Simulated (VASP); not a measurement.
# AlSi15C16 (a cell with a defect) in VASP: further runs, part 2 of 3

VASP 6.6.1. Earlier steps stand in the parts before.

### Step 3. Relaxation of the atoms, PBE

File INCAR:

```
SYSTEM = AlSi15C16
  PREC = Accurate
  ENCUT = 520
  EDIFF = 1E-7
  ISMEAR = 0
  SIGMA = 0.01
  LREAL = Auto
  LASPH = .True.
  NELM = 120
  ALGO = Normal
  ISIF = 2
  LWAVE = .False.
  LCHARG = .False.
  GGA = PE
  IBRION = 2
  NSW = 100
  EDIFFG = -0.03
  NELECT = 128.0
  GGA_COMPAT = .False.
  NELMIN = 4
```

File KPOINTS:

```
Automatic mesh
0
Gamma
  1 1 1
  0.25 0.25 0.25
```

File POSCAR:

```
AlSi15C16
1.0
    6.1879230300      0.0000000600      0.0000000000
   -3.0939615600      5.3588985100      0.0000000000
    0.0000000000      0.0000000000     10.1287833600
Si Al C
15 1 16
Direct
    0.3333333300      0.1666666700      0.9378448600
    0.0000000000      0.0000000000      0.6879001300
    0.0000000000      0.0000000000      0.1879001300
    0.3333333300      0.6666666700      0.9378448600
    0.1666666700      0.8333333300      0.4378448600
    0.0000000000      0.5000000000      0.6879001300
    0.0000000000      0.5000000000      0.1879001300
    0.8333333300      0.1666666700      0.9378448600
    0.6666666700      0.3333333300      0.4378448600
    0.5000000000      0.0000000000      0.6879001300
    0.5000000000      0.0000000000      0.1879001300
    0.8333333300      0.6666666700      0.9378448600
    0.6666666700      0.8333333300      0.4378448600
    0.5000000000      0.5000000000      0.6879001300
    0.5000000000      0.5000000000      0.1879001300
    0.1666666700      0.3333333300      0.4378448600
    0.3333333300      0.1666666700      0.7498071200
    0.1666666700      0.3333333300      0.2498071200
    0.0000000000      0.0000000000      0.5004468900
    0.0000000000      0.0000000000      0.0004468900
    0.3333333300      0.6666666700      0.7498071200
    0.1666666700      0.8333333300      0.2498071200
    0.0000000000      0.5000000000      0.5004468900
    0.0000000000      0.5000000000      0.0004468900
    0.8333333300      0.1666666700      0.7498071200
    0.6666666700      0.3333333300      0.2498071200
    0.5000000000      0.0000000000      0.5004468900
    0.5000000000      0.0000000000      0.0004468900
    0.8333333300      0.6666666700      0.7498071200
    0.6666666700      0.8333333300      0.2498071200
    0.5000000000      0.5000000000      0.5004468900
    0.5000000000      0.5000000000      0.0004468900
```

Potentials or basis: VASP PAW PBE potentials, release 64 (Si, Al, C).

On the command line:

```console
> cat potpaw_PBE.64/Si/POTCAR potpaw_PBE.64/Al/POTCAR potpaw_PBE.64/C/POTCAR > POTCAR
> mpirun -np 1 vasp_std > vasp.out
```

OUTCAR:

```text
SYSTEM = AlSi15C16
   PREC = Accurate
   ENCUT = 520
   EDIFF = 1E-7
   ISMEAR = 0
   LREAL = Auto
   LASPH = .True.
   NELM = 120
   ISIF = 2
   GGA = PE
   IBRION = 2
   NSW = 100
   EDIFFG = -0.03
   NELECT = 128.0
   NELMIN = 4

 ion  position               nearest neighbor table
   1  0.333  0.167  0.938-  32 1.90  20 1.90  28 1.90  17 1.90   4 3.09   4 3.09   8 3.09   8 3.09
                            12 3.09  12 3.09  14 3.10   2 3.10  10 3.10  15 3.10   3 3.10  11 3.10
   2  0.000  0.000  0.688-  29 1.89  17 1.89  25 1.89  19 1.90   6 3.09   6 3.09  10 3.09  10 3.09
                            14 3.09  14 3.09  12 3.10   1 3.10   8 3.10  16 3.10  13 3.10   5 3.10
   3  0.000  0.000  0.188-  18 1.89  30 1.89  22 1.89  20 1.90   7 3.09   7 3.09  11 3.09  11 3.09
                            15 3.09  15 3.09  16 3.10  13 3.10   5 3.10  12 3.10   1 3.10   8 3.10
   4  0.333  0.667  0.938-  28 1.90  24 1.90  32 1.90  21 1.90   1 3.09   1 3.09  12 3.09  12 3.09
                             8 3.09   8 3.09  10 3.10   6 3.10  14 3.10  11 3.10   7 3.10  15 3.10
   5  0.167  0.833  0.438-  23 1.90  27 1.90  19 1.90  22 1.90  16 3.09  16 3.09  13 3.09  13 3.09
                             9 3.09   9 3.09   7 3.10  11 3.10   3 3.10   6 3.10  10 3.10   2 3.10
   6  0.000  0.500  0.688-  25 1.89  21 1.89  29 1.89  23 1.90   2 3.09   2 3.09  14 3.09  14 3.09
                            10 3.09  10 3.09   8 3.10   4 3.10  12 3.10   5 3.10   9 3.10  16 3.10
   7  0.000  0.500  0.188-  22 1.89  26 1.89  18 1.89  24 1.90   3 3.09   3 3.09  15 3.09  15 3.09
                            11 3.09  11 3.09   5 3.10   9 3.10  16 3.10   8 3.10   4 3.10  12 3.10
   8  0.833  0.167  0.938-  24 1.90  28 1.90  20 1.90  25 1.90  12 3.09  12 3.09   1 3.09   1 3.09
                             4 3.09   4 3.09   6 3.10  10 3.10   2 3.10   7 3.10  11 3.10   3 3.10
[... 588 lines left out ...]

 number of electron     128.0000001 magnetization

 Free energy of the ion-electron system (eV)
  ---------------------------------------------------
  ext. energy  EPLUGINS =         0.00000000
  ---------------------------------------------------
  free energy    TOTEN  =      -235.62514710 eV

  energy without entropy =     -235.62514710  energy(sigma->0) =     -235.62514710

 E-fermi :   7.6532     XC(G=0): -11.3234

 val. band max:        7.5446773931   @ k =   0.2500   0.2500   0.2500
 cond. band min:      11.4747623727   @ k =   0.2500   0.2500   0.2500
 fundamental gap:      3.9300849797
 Fermi energy:         7.6532343739

 k-point     1 :       0.2500    0.2500    0.2500
  band No.  band energies     occupation
      1      -6.6104      2.00000
      2      -5.9616      2.00000
      3      -5.6446      2.00000
      4      -5.5553      2.00000
      5      -5.0519      2.00000
      6      -4.9413      2.00000
[... 68 lines left out ...]
     75      13.5209      0.00000
     76      13.6077      0.00000
 [bands above 76 left out]

------------------------ aborting loop because EDIFF is reached ----------------------------------------

  FORCE on cell =-STRESS in cart. coord.  units (eV):
  Direction    XX          YY          ZZ          XY          YZ          ZX
  --------------------------------------------------------------------------------------
  -------------------------------------------------------------------------------------
  Total        9.1924502      9.1924502     21.2243311      0.0000000      0.0000000      0.0000000
  in kB       43.8494499     43.8494499    101.2434357      0.0000001      0.0000000      0.0000000
  external PRESSURE =      62.9807785 kB  Pullay stress =       0.0000000 kB
[... 47 lines left out ...]
  FREE ENERGIE OF THE ION-ELECTRON SYSTEM (eV)
  ---------------------------------------------------
  free  energy   TOTEN  =      -235.6251470971 eV

  energy  without entropy=     -235.6251470971  energy(sigma->0) =     -235.62514710

 reached required accuracy - stopping structural energy minimisation
```

CONTCAR:

```text
AlSi15C16
   1.00000000000000
     6.1879230300000003    0.0000000600000000    0.0000000000000000
    -3.0939615599999999    5.3588985100000004    0.0000000000000000
     0.0000000000000000    0.0000000000000000   10.1287833599999999
  Si              Al              C
    15     1    16
Direct
     0.3332167787436109    0.1667832212563890    0.9370620537547470
     0.9990358524376919    0.9980717048753838    0.6857430032646540
     0.0008280207236899    0.0016560414473797    0.1873640702015067
     0.3332167787436109    0.6664335674872156    0.9370620537547470
     0.1623689833796284    0.8311844866898173    0.4401074244326280
     0.9990358524376919    0.5009641475623081    0.6857430032646540
[... 24 lines left out ...]
     0.5094948260885787    0.5047474130442894    0.5030173955680896
     0.5013785579013207    0.5006892789506603    0.0000045140121407

  0.00000000E+00  0.00000000E+00  0.00000000E+00
  0.00000000E+00  0.00000000E+00  0.00000000E+00
  0.00000000E+00  0.00000000E+00  0.00000000E+00
  0.00000000E+00  0.00000000E+00  0.00000000E+00
  0.00000000E+00  0.00000000E+00  0.00000000E+00
  0.00000000E+00  0.00000000E+00  0.00000000E+00
[... 24 lines left out ...]
  0.00000000E+00  0.00000000E+00  0.00000000E+00
  0.00000000E+00  0.00000000E+00  0.00000000E+00
```

It took 12 min on 1 thread of Oxide Virtual Turin-like, shared host; peak memory 0.44 GiB.

Results:

| Property | Result |
| --- | --- |
| Free energy | -235.6251 eV |
| Energy gained by relaxing | 11.3 meV/atom |
| Ionic steps | 12 |
| Largest force after relaxing | 0.011 eV/Å |

Forces on the atoms (eV/Å):
```
Si   0.000  0.000  0.010
Si   0.000  0.001 -0.004
Si   0.000  0.000  0.004
Si   0.000  0.000  0.010
Si   0.001  0.000 -0.005
Si   0.001  0.000 -0.004
Si   0.000  0.000  0.004
Si   0.000  0.000  0.010
Si   0.000 -0.001 -0.005
Si   0.000  0.000  0.007
Si   0.000  0.000  0.000
Si   0.000  0.000 -0.003
Si  -0.001  0.000 -0.005
Si  -0.001  0.000 -0.004
Si   0.000  0.000  0.004
Al   0.000  0.000 -0.005
C   -0.002  0.001  0.000
C    0.000  0.000 -0.010
C    0.000  0.000  0.003
C    0.000 -0.011 -0.003
C    0.000 -0.002  0.000
C    0.001  0.001  0.003
C    0.000  0.000  0.003
C   -0.009  0.005 -0.003
C    0.002  0.001  0.000
C    0.000 -0.001  0.003
C    0.000  0.000 -0.008
C    0.000  0.000  0.003
C    0.000  0.000 -0.006
C   -0.001  0.001  0.003
C    0.000  0.000  0.003
C    0.009  0.005 -0.003
```

The path:
| step | energy change (eV) | largest force (eV/Å) | pressure (GPa) |
| --- | --- | --- | --- |
| 1 | 0.0000 | 2.2099 | 6.35 |
| 2 | -0.0568 | 1.7577 | 6.71 |
| 3 | -0.3314 | 0.3460 | 6.30 |
| 4 | -0.3520 | 0.2635 | 6.31 |
| 5 | -0.3559 | 0.1862 | 6.30 |
| 6 | -0.3600 | 0.0591 | 6.30 |
| 7 | -0.3600 | 0.0590 | 6.30 |
| 8 | -0.3611 | 0.0494 | 6.30 |
| 9 | -0.3611 | 0.0488 | 6.30 |
| 10 | -0.3614 | 0.0350 | 6.30 |
| 11 | -0.3614 | 0.0321 | 6.30 |
| 12 | -0.3615 | 0.0114 | 6.30 |

Final structure:
```
Si Al C
1.0
     6.18792    0.00000    0.00000
    -3.09396    5.35890    0.00000
     0.00000    0.00000   10.12878
Si Al C
15 1 16
Direct
  0.33322 0.16678 0.93706
  0.99904 0.99807 0.68574
  0.00083 0.00166 0.18736
  0.33322 0.66643 0.93706
  0.16237 0.83118 0.44011
  0.99904 0.50096 0.68574
  0.00083 0.49917 0.18736
  0.83357 0.16678 0.93706
  0.66882 0.33763 0.44011
  0.50000 0.00000 0.68659
  0.50000 0.00000 0.18934
  0.83333 0.66667 0.93671
  0.66882 0.83118 0.44011
  0.50193 0.50096 0.68574
  0.49834 0.49917 0.18736
  0.16667 0.33333 0.43700
  0.33330 0.16670 0.75020
  0.16667 0.33333 0.24188
  0.99525 0.99051 0.50302
  0.99931 0.99862 0.00000
  0.33330 0.66661 0.75020
  0.16598 0.83299 0.25051
  0.99525 0.50475 0.50302
  0.99931 0.50069 0.00000
  0.83339 0.16670 0.75020
  0.66701 0.33402 0.25051
  0.50000 0.00000 0.50072
  0.50000 0.00000 0.00136
  0.83333 0.66667 0.75237
  0.66701 0.83299 0.25051
  0.50949 0.50475 0.50302
  0.50138 0.50069 0.00000
```

Caveat: the k points lie up to 1.17 Å⁻¹ apart, too coarse for converged energies, forces and pressures; the cell carries a net charge on a neutralising background, which shifts energy and pressure; the cell is charged against a uniform background, so pressure and absolute levels hang on convention.

(Part 2 of 3 ends here.)
